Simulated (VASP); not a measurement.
# NbB2 with PBEsol: from relaxation to properties, part 2 of 5

Aim: relax NbB2 with PBEsol, compute its properties on that cell and hold them against experiment. The start is a cell from a database of measured crystal structures.

VASP 6.6.1; PBEsol; plane waves and PAW (Nb_sv, B).

Still holding for the runs below: This run has no spin polarisation. Its electron count is odd, so without a moment it is a metal by construction. The k-mesh is coarse for a metal.

So far. Step 2 (Relaxing cell and atoms (PBEsol)): It ends with forces that vanish by symmetry and a pressure of -0.02 GPa. The volume lies -0.4 % from that of the database's start, which holds the thermal and zero-point expansion of its experiment. The relaxed cell has a = 3.087, c = 3.306 Å (conventional setting).

### 3. Single point with fields (PBEsol)

The relaxed cell gets a fresh self-consistent run, on a basis set for its own volume, to fix the density and to check the remaining stress.

The input, INCAR:

```
SYSTEM = NbB2
PREC = Accurate
ENCUT = 420
EDIFF = 1E-06
NELM = 100
ISMEAR = 0
SIGMA = 0.05
LREAL = .FALSE.
ALGO = Normal
GGA = PS
NBANDS = 15
LASPH = .TRUE.
LORBIT = 11
LWAVE = .FALSE.
LCHARG = .TRUE.
ISIF = 2
LELF = .TRUE.
LVHAR = .TRUE.
```

The input, POSCAR:

```
NbB2
1.0
    3.0869409239      0.0000000000      0.0000000000
   -1.5434704619      2.6733692601      0.0000000000
    0.0000000000      0.0000000000      3.3056034464
Nb B
1 2
Direct
    0.0000000000      0.0000000000      0.0000000000
    0.3333333333      0.6666666667      0.5000000000
    0.6666666667      0.3333333333      0.5000000000
```

The input, KPOINTS:

```
Automatic mesh
0
Gamma
8 8 7
0 0 0
```

PAW data sets: Nb_sv and B (PBE family, release 64).

The run is started by

```
$ mpirun -np 2 vasp_std
```

Output:

```text
[banner, memory and clock lines left out]
running    2 mpi-ranks, on    1 nodes
 distrk:  each k-point on    2 cores,    1 groups
 distr:  one band on    1 cores,    2 groups

 POSCAR found type information on POSCAR NbB
 POSCAR found :  2 types and       3 ions
 [... a notice as in an earlier step ...]

 LDA part: xc-table for (Slater+PW92), standard interpolation
|                                                                             |
|           W    W    AA    RRRRR   N    N  II  N    N   GGGG   !!!           |
|           W    W   A  A   R    R  NN   N  II  NN   N  G    G  !!!           |
|           W    W  A    A  R    R  N N  N  II  N N  N  G       !!!           |
|           W WW W  AAAAAA  RRRRR   N  N N  II  N  N N  G  GGG   !            |
|           WW  WW  A    A  R   R   N   NN  II  N   NN  G    G                |
|           W    W  A    A  R    R  N    N  II  N    N   GGGG   !!!           |
|                                                                             |
|     The number of bands has been changed from the values supplied in        |
|     The orbitals not found in the WAVECAR file will be initialized with     |
|     random numbers, which is usually adequate. For correlated               |
|     calculations, however, you should redo the groundstate calculation.     |
|     I found NBANDS = 15. Now, NBANDS = 16.                                  |
|                                                                             |

 POSCAR, INCAR and KPOINTS ok, starting setup
 FFT: planning ... GRIDC
 FFT: planning ... GRID_SOFT
 FFT: planning ... GRID
 WAVECAR not read
 entering main loop
       N       E                     dE             d eps       ncg     rms          rms(c)
DAV:   1     0.110694545894E+03    0.11069E+03   -0.87973E+03  1288   0.995E+02
DAV:   2    -0.262205273810E+02   -0.13692E+03   -0.13304E+03  1656   0.347E+02
DAV:   3    -0.305336872342E+02   -0.43132E+01   -0.41944E+01  1992   0.528E+01
DAV:   4    -0.306673423345E+02   -0.13366E+00   -0.13361E+00  1680   0.829E+00
DAV:   5    -0.306709350085E+02   -0.35927E-02   -0.35923E-02  1968   0.114E+00    0.123E+01
DAV:   6    -0.273842779968E+02    0.32867E+01   -0.11669E+01  1976   0.252E+01    0.309E+00
DAV:   7    -0.274040141924E+02   -0.19736E-01   -0.47310E-01  1568   0.537E+00    0.204E+00
DAV:   8    -0.274019073761E+02    0.21068E-02   -0.52826E-02  2160   0.188E+00    0.340E-01
DAV:   9    -0.274014002510E+02    0.50713E-03   -0.89558E-03  1920   0.724E-01    0.147E-01
DAV:  10    -0.274011700222E+02    0.23023E-03   -0.97256E-04  1768   0.292E-01    0.466E-02
DAV:  11    -0.274011739353E+02   -0.39131E-05   -0.52595E-05  1704   0.757E-02    0.192E-02
DAV:  12    -0.274011685571E+02    0.53782E-05   -0.19618E-05  1896   0.322E-02    0.257E-03
DAV:  13    -0.274011685809E+02   -0.23807E-07   -0.93435E-07  1008   0.840E-03
   1 F= -.27401169E+02 E0= -.27399856E+02  d E =-.262605E-02
```

Wall time 22 s (2 MPI ranks of AMD EPYC 7R43, shared host); peak memory 0.18 GiB.

From OUTCAR (step 3):

```text
  LATTYP: Found a hexagonal cell.
 ALAT       =     3.0869409239
 C/A-ratio  =     1.0708346962

The static configuration has the point symmetry D_6h.

 Found     40 irreducible k-points:

   k-points           NKPTS =     40   k-points in BZ     NKDIM =     40   number of bands    NBANDS=     16

   ENCUT  =  420.0 eV  30.87 Ry    5.56 a.u.   5.16  5.16  5.52*2*pi/ulx,y,z

   NELECT =      19.0000    total number of electrons

 E-fermi :  12.6561

 k-point     1 :       0.0000    0.0000    0.0000
  band No.  band energies     occupation
    ...
      5      -1.7213      2.00000
      6       8.2696      2.00000
      7       8.2832      2.00000
      8       8.2832      2.00000
      9       9.4641      2.00000
     10      13.9151      0.00000
     11      13.9151      0.00000
     12      15.8170      0.00000
     13      15.8170      0.00000
     14      16.9571      0.00000
    ...

 k-point     2 :       0.1250   -0.0000    0.0000
  band No.  band energies     occupation
    ...
      5      -1.3999      2.00000
      6       7.5243      2.00000
      7       8.3710      2.00000
      8       8.5021      2.00000
      9       8.9731      2.00000
     10      13.7581      0.00000
     11      14.4094      0.00000
     12      14.6223      0.00000
     13      14.8194      0.00000
     14      18.0392      0.00000
    ...

  Total       -0.0104130     -0.0104130      0.0027334     -0.0000000      0.0000000      0.0000000
  in kB       -0.6115754     -0.6115754      0.1605391     -0.0000000      0.0000000      0.0000000
  external PRESSURE =      -0.3542039 kB  Pullay stress =       0.0000000 kB

  energy-cutoff  :      420.00
  volume of cell :       27.28
      direct lattice vectors                 reciprocal lattice vectors
     3.086940924  0.000000000  0.000000000     0.323945299  0.187029905  0.000000000
    -1.543470462  2.673369260  0.000000000     0.000000000  0.374059811  0.000000000
     0.000000000  0.000000000  3.305603446     0.000000000  0.000000000  0.302516626

 POSITION                                       TOTAL-FORCE (eV/Angst)
 -----------------------------------------------------------------------------------
      0.00000      0.00000      0.00000         0.000000      0.000000      0.000000
     -0.00000      1.78225      1.65280         0.000000     -0.000000      0.000000
      1.54347      0.89112      1.65280        -0.000000      0.000000      0.000000
 -----------------------------------------------------------------------------------
    total drift:                               -0.000000      0.000000      0.000000

  FREE ENERGIE OF THE ION-ELECTRON SYSTEM (eV)
  ---------------------------------------------------
  free  energy   TOTEN  =       -27.4011685809 eV

  energy  without entropy=      -27.3985425265  energy(sigma->0) =      -27.39985555

[... 3 parts as in an earlier step ...]

[... 7 further parts left out ...]
```

Numbers from this step:

* SCF cycles: 13
* bands: 16
* pressure: -0.03542 GPa

Valence electrons inside each PAW sphere by angular momentum. Sphere charges, by row:

| atom | s (e) | p (e) | d (e) | tot (e) |
| --- | --- | --- | --- | --- |
| Nb1 | 2.152 | 6.058 | 2.582 | 10.79 |
| B2 | 0.667 | 1.306 | 0 | 1.973 |
| B3 | 0.667 | 1.306 | 0 | 1.973 |

ELF in the ab plane at fractional z = 0.500, with atoms of B within 0.2 Å of it. It is the smooth field of the valence electrons, not physical close to the nuclei.

Ten even steps from '_' (0.01) to '@' (0.84):
```
::::--++**%%@@@@@@@@%%**++--::::
::--==**##############**==--::::
==++******==----==******++==----
++**##**--..__..--**##**++++==++
##%%##==..____..==##%%##********
@@@@##--______--##@@@@%%##**##%%
@@@@##--....--##@@@@@@##****##@@
@@@@##==--==##@@@@@@##==--==##@@
@@@@##****##@@@@@@##--....--##@@
@@%%##**##%%@@@@##--______--##@@
##********##%%##==..____..==##%%
++++==++++**##**--..__..--**##**
==----==++******==----==******++
::::::--==**##############**==--
::::::--++**%%@@@@@@@@%%**++--::
::::::==++##@@@@@@@@@@##++==::::
```
Columns run along a (3.1 Å), rows up along b (3.1 Å). Atoms in or near the plane, at fractional coordinates: B at (0.33, 0.67), B at (0.67, 0.33).

Electrostatic potential energy in the ab plane at fractional z = 0.500, with atoms of B within 0.2 Å of it. With pseudopotentials it is smooth inside the atoms' cores, unlike the true potential.

Values in eV, 16 rows by 16 columns:
```
 -1  -1  -1  -2  -4  -5  -9 -13 -13  -9  -5  -3  -2  -1  -1  -1
 -1  -1  -2  -4  -7 -18 -27 -30 -27 -17  -7  -4  -2  -1  -1  -1
 -1  -2  -4  -8 -24 -33 -31 -31 -33 -24  -8  -4  -2  -1  -1  -1
 -2  -4  -7 -24 -33 -18  -6 -18 -33 -24  -7  -3  -2  -2  -2  -2
 -4  -5 -18 -33 -18  -1  -1 -18 -33 -17  -5  -4  -3  -4  -4  -3
 -6  -9 -27 -31  -6  -1  -6 -31 -27  -9  -6  -5  -7  -8  -7  -5
 -7 -13 -30 -31 -18 -18 -31 -30 -13  -7  -9 -17 -24 -24 -17  -9
 -7 -13 -27 -33 -33 -33 -27 -13  -7 -13 -27 -33 -33 -33 -27 -13
 -7  -9 -17 -24 -24 -17  -9  -7 -13 -30 -31 -18 -18 -31 -30 -13
 -6  -5  -7  -8  -7  -5  -6  -9 -27 -31  -6  -1  -6 -31 -27  -9
 -4  -3  -4  -4  -3  -4  -5 -17 -33 -18  -1  -1 -18 -33 -18  -5
 -2  -2  -2  -2  -2  -3  -7 -24 -33 -18  -6 -18 -33 -24  -7  -4
 -1  -1  -1  -1  -2  -4  -8 -24 -33 -31 -31 -33 -24  -8  -4  -2
 -1  -1  -1  -1  -2  -4  -7 -17 -27 -30 -27 -18  -7  -4  -2  -1
 -1  -1  -1  -1  -2  -3  -5  -9 -13 -13  -9  -5  -4  -2  -1  -1
 -1  -1  -1  -1  -2  -4  -6  -7  -7  -7  -6  -4  -2  -1  -1  -1
```
Columns run along a (3.1 Å; values clipped at the 3rd and 97th percentile), rows up along b (3.1 Å). Atoms in or near the plane, at fractional coordinates: B at (0.33, 0.67), B at (0.67, 0.33).

Valence density in the ab plane at fractional z = 0.500, with atoms of B within 0.2 Å of it. It is the smooth field of the valence electrons, not physical close to the nuclei.

Ten even steps from '_' (0.20 e/Å³) to '@' (0.81 e/Å³):
```
____..::--++##@@@@##++--::..____
__....--++##@@@@@@##++--....____
..::--++##%%%%%%%%##++--::......
::--++##%%**++**%%##++--::::..::
==++##%%**----**%%##++==--------
**##@@%%++--++%%@@##**++++++++++
%%@@@@%%****%%@@@@%%############
@@@@@@%%%%%%@@@@@@@@@@%%%%%%@@@@
%%############%%@@@@%%****%%@@@@
**++++++++++**##@@%%++--++%%@@##
==--------==++##%%**----**%%##++
::::..::::--++##%%**++**%%##++--
........::--++##%%%%%%%%##++--::
______....--++##@@@@@@##++--....
______..::--++##@@@@##++--::..__
______..::==**%%@@%%**==::..____
```
Columns run along a (3.1 Å), rows up along b (3.1 Å). Atoms in or near the plane, at fractional coordinates: B at (0.33, 0.67), B at (0.67, 0.33).

In this run the pressure is -0.04 GPa, small enough to go on.

### 4. Bands along the symmetry lines (PBEsol)

Levels along the symmetry lines show where the bands peak and cross; KPOINTS_OPT computes them in the converged potential.

The input, INCAR:

```
SYSTEM = NbB2
PREC = Accurate
ENCUT = 420
EDIFF = 1E-06
NELM = 100
ISMEAR = 0
SIGMA = 0.05
LREAL = .FALSE.
ALGO = Normal
GGA = PS
NBANDS = 22
LASPH = .TRUE.
LORBIT = 11
LWAVE = .FALSE.
LCHARG = .FALSE.
KPAR = 2
```

POSCAR is that of step 3.

KPOINTS is that of step 3.

The input, KPOINTS_OPT:

```
Line mode
16
Line-mode
Reciprocal
  0.00000000   0.00000000   0.00000000 GAMMA
  0.50000000   0.00000000   0.00000000 M

  0.50000000   0.00000000   0.00000000 M
  0.33333333   0.33333333   0.00000000 K

  0.33333333   0.33333333   0.00000000 K
  0.00000000   0.00000000   0.00000000 GAMMA

  0.00000000   0.00000000   0.00000000 GAMMA
  0.00000000   0.00000000   0.50000000 A

  0.00000000   0.00000000   0.50000000 A
  0.50000000   0.00000000   0.50000000 L

  0.50000000   0.00000000   0.50000000 L
  0.33333333   0.33333333   0.50000000 H

  0.33333333   0.33333333   0.50000000 H
  0.00000000   0.00000000   0.50000000 A

  0.50000000   0.00000000   0.50000000 L
  0.50000000   0.00000000   0.00000000 M

  0.33333333   0.33333333   0.00000000 K
  0.33333333   0.33333333   0.50000000 H
```

The run is started by

```
$ mpirun -np 2 vasp_std
```

Output:

```text
[banner, memory and clock lines left out]
running    2 mpi-ranks, on    1 nodes
 distrk:  each k-point on    1 cores,    2 groups
 distr:  one band on    1 cores,    1 groups

 POSCAR found type information on POSCAR NbB
 POSCAR found :  2 types and       3 ions
 [... a notice as in an earlier step ...]

 LDA part: xc-table for (Slater+PW92), standard interpolation
 POSCAR, INCAR and KPOINTS ok, starting setup
 FFT: planning ... GRIDC
 FFT: planning ... GRID_SOFT
 FFT: planning ... GRID
 WAVECAR not read
 entering main loop
       N       E                     dE             d eps       ncg     rms          rms(c)
DAV:   1     0.116315564785E+03    0.11632E+03   -0.80476E+03  1760   0.725E+02
DAV:   2    -0.261767381983E+02   -0.14249E+03   -0.13629E+03  2126   0.268E+02
DAV:   3    -0.305328923253E+02   -0.43562E+01   -0.42788E+01  2464   0.442E+01
DAV:   4    -0.306667838816E+02   -0.13389E+00   -0.13364E+00  2264   0.687E+00
DAV:   5    -0.306709875761E+02   -0.42037E-02   -0.42035E-02  2462   0.110E+00    0.123E+01
DAV:   6    -0.274016018092E+02    0.32694E+01   -0.76534E+00  2602   0.184E+01    0.309E+00
DAV:   7    -0.274061214022E+02   -0.45196E-02   -0.28735E-01  2126   0.366E+00    0.210E+00
DAV:   8    -0.274015879762E+02    0.45334E-02   -0.31842E-02  2934   0.113E+00    0.216E-01
DAV:   9    -0.274011911651E+02    0.39681E-03   -0.25932E-03  2176   0.314E-01    0.104E-01
DAV:  10    -0.274011822281E+02    0.89371E-05   -0.37229E-04  2406   0.152E-01    0.285E-02
DAV:  11    -0.274011701236E+02    0.12104E-04   -0.34255E-05  2488   0.531E-02    0.164E-02
DAV:  12    -0.274011685485E+02    0.15751E-05   -0.21997E-06  1894   0.991E-03    0.242E-03
DAV:  13    -0.274011684993E+02    0.49144E-07   -0.41447E-07  1246   0.555E-03
   1 F= -.27401168E+02 E0= -.27399856E+02  d E =-.262509E-02
 Start KPOINTS_OPT (optional k-point list driver)
k-point batch [1-40\144]
       N       E                     dE             ncg
DAV:   1     0.506499933081E+03   -0.19644E+05     1768
DAV:   2    -0.521269180151E+04   -0.57192E+04     2088
DAV:   3    -0.538937452205E+04   -0.17668E+03     2482
DAV:   4    -0.539299031916E+04   -0.36158E+01     2268
DAV:   5    -0.539305259337E+04   -0.62274E-01     2420
DAV:   6    -0.539305318237E+04   -0.58900E-03     2242
DAV:   7    -0.539305318684E+04   -0.44706E-05     2014
DAV:   8    -0.539305318704E+04   -0.19884E-06     1470
[...]
k-point batch [121-144\144]
       N       E                     dE             ncg
DAV:   1     0.103035666852E+05   -0.17163E+05     1056
DAV:   2     0.682726809393E+04   -0.34763E+04     1242
DAV:   3     0.672774689110E+04   -0.99521E+02     1436
DAV:   4     0.672389302613E+04   -0.38539E+01     1418
DAV:   5     0.672382694268E+04   -0.66083E-01     1440
DAV:   6     0.672382447310E+04   -0.24696E-02     1456
DAV:   7     0.672382445834E+04   -0.14761E-04     1324
DAV:   8     0.672382445803E+04   -0.31337E-06     1066
```

Run time: 61 s. Hardware: 2 MPI ranks; peak memory 0.24 GiB.

Parts of OUTCAR (step 4):

```text
The static configuration has the point symmetry D_6h.

 Found     40 irreducible k-points:

   k-points           NKPTS =     40   k-points in BZ     NKDIM =     40   number of bands    NBANDS=     22

   NELECT =      19.0000    total number of electrons

 E-fermi :  12.6560

 k-point     1 :       0.0000    0.0000    0.0000
  band No.  band energies     occupation
    ...
      5      -1.7212      2.00000
      6       8.2695      2.00000
      7       8.2832      2.00000
      8       8.2832      2.00000
      9       9.4641      2.00000
     10      13.9150      0.00000
     11      13.9150      0.00000
     12      15.8169      0.00000
     13      15.8169      0.00000
     14      16.9572      0.00000
    ...

 k-point     2 :       0.1250   -0.0000    0.0000
  band No.  band energies     occupation
    ...
      5      -1.3999      2.00000
      6       7.5244      2.00000
      7       8.3710      2.00000
      8       8.5020      2.00000
      9       8.9731      2.00000
     10      13.7579      0.00000
     11      14.4094      0.00000
     12      14.6222      0.00000
     13      14.8194      0.00000
     14      18.0392      0.00000
    ...

  Total       -0.0082909     -0.0082909      0.0054519     -0.0000000     -0.0000000      0.0000000
  in kB       -0.4869394     -0.4869394      0.3201986     -0.0000000     -0.0000000      0.0000000
  external PRESSURE =      -0.2178934 kB  Pullay stress =       0.0000000 kB

 POSITION                                       TOTAL-FORCE (eV/Angst)
 -----------------------------------------------------------------------------------
      0.00000      0.00000      0.00000        -0.000000      0.000000      0.000000
     -0.00000      1.78225      1.65280         0.000000      0.000000     -0.000000
      1.54347      0.89112      1.65280        -0.000000      0.000000      0.000000
 -----------------------------------------------------------------------------------
    total drift:                               -0.000000      0.000000      0.000000

  FREE ENERGIE OF THE ION-ELECTRON SYSTEM (eV)
  ---------------------------------------------------
  free  energy   TOTEN  =       -27.4011684993 eV

  energy  without entropy=      -27.3985434066  energy(sigma->0) =      -27.39985595

[... 8 parts as in an earlier step ...]

[... 5 further parts left out ...]
```

Spin-orbit coupling is off here; it would split degenerate levels.

This step gave:

```
bands    : 22
pressure : -0.02179 GPa
```

The electronic bands at the labelled points (eV, zero at the Fermi level; # counts the bands kept):

| point | #1 | #2 | #3 | #4 | #5 | #6 | #7 | #8 |
| --- | --- | --- | --- | --- | --- | --- | --- | --- |
| Γ | -4.39 | -4.37 | -4.37 | -3.19 | 1.26 | 1.26 | 3.16 | 3.16 |
| 0.47 of the way | -6.49 | -4.40 | -4.19 | -3.91 | 0.80 | 0.90 | 1.76 | 2.66 |
| M | -9.83 | -5.30 | -4.55 | -4.28 | 0.31 | 1.72 | 2.61 | 3.23 |
| 0.47 of the way | -9.69 | -6.46 | -4.98 | -2.43 | -1.78 | 1.46 | 2.59 | 4.36 |
| K | -9.17 | -8.61 | -3.85 | -3.85 | 0.01 | 0.01 | 1.09 | 7.41 |
| 0.47 of the way | -7.14 | -5.50 | -4.69 | -2.78 | -0.51 | 0.04 | 2.58 | 4.54 |
| Γ | -4.39 | -4.37 | -4.37 | -3.19 | 1.26 | 1.26 | 3.16 | 3.16 |
| 0.53 of the way | -6.86 | -3.58 | -3.58 | -1.05 | -0.88 | -0.88 | 1.14 | 1.14 |
| A | -8.69 | -1.99 | -1.99 | -1.80 | -1.80 | -1.21 | -1.21 | 0.62 |
| 0.47 of the way | -7.24 | -5.87 | -5.03 | -3.20 | 0.21 | 1.23 | 1.29 | 2.36 |
| L | -8.22 | -6.33 | -5.90 | -3.43 | 2.16 | 2.99 | 3.59 | 5.11 |
| 0.47 of the way | -8.89 | -6.25 | -5.38 | -3.75 | 2.20 | 3.55 | 3.98 | 5.12 |
| H | -10.24 | -6.23 | -4.37 | -4.37 | 2.24 | 4.70 | 4.70 | 5.14 |
| 0.47 of the way | -7.09 | -6.32 | -5.59 | -3.89 | 1.06 | 1.78 | 2.30 | 3.58 |
| A | -8.69 | -1.99 | -1.99 | -1.80 | -1.80 | -1.21 | -1.21 | 0.62 |
| jump to L | -8.22 | -6.33 | -5.90 | -3.43 | 2.16 | 2.99 | 3.59 | 5.11 |
| 0.47 of the way | -9.56 | -5.61 | -4.76 | -4.15 | 0.49 | 2.80 | 2.81 | 4.58 |
| M | -9.83 | -5.30 | -4.55 | -4.28 | 0.31 | 1.72 | 2.61 | 3.23 |
| jump to K | -9.17 | -8.61 | -3.85 | -3.85 | 0.01 | 0.01 | 1.09 | 7.41 |
| 0.53 of the way | -9.79 | -7.41 | -4.26 | -4.26 | 1.68 | 2.34 | 2.34 | 6.19 |
| H | -10.24 | -6.23 | -4.37 | -4.37 | 2.24 | 4.70 | 4.70 | 5.14 |

Of the projections kept (Nb, B), the largest for each band there; the rest of the weight can lie on other orbitals:

```
point       #1       #2       #3       #4       #5       #6       #7       #8
    Γ  Nb 0.99   B 0.54   B 0.54   B 0.86  Nb 1.00  Nb 1.00  Nb 0.58  Nb 0.58
    M   B 0.89  Nb 0.60  Nb 0.89   B 0.95  Nb 1.00   B 0.94  Nb 0.97  Nb 0.85
    K   B 0.84   B 0.69  Nb 0.64  Nb 0.64  Nb 0.79  Nb 0.79  Nb 0.84  Nb 0.56
    Γ  Nb 0.99   B 0.54   B 0.54   B 0.86  Nb 1.00  Nb 1.00  Nb 0.58  Nb 0.58
    A   B 0.53   B 1.00   B 1.00  Nb 0.82  Nb 0.82  Nb 1.00  Nb 1.00  Nb 0.89
    L   B 0.90   B 0.65  Nb 0.73   B 0.71  Nb 0.97  Nb 1.00   B 0.88  Nb 0.71
```

There is no gap at this level.

[end of part 2 of 5]

[Lines on the potential files, build, host, timing and source positions are cut from VASP's logs without a mark.]

[Logs are printed without paths, hosts, clocks, repeated set-up lines and the standing remarks that a program may print on its own settings, such as how far it seeks lower states.]

[Hosts, paths, dates, database ids (printed as entryN), source tags and the programs' standing remarks are cut or masked in the printed files.]

[A measured line is paired with the nearest computed mode of its activity, which favours agreement.]

[In band tables of VASP the shares of atoms and orbitals are scaled to a sum of 1 inside the atoms' spheres.]
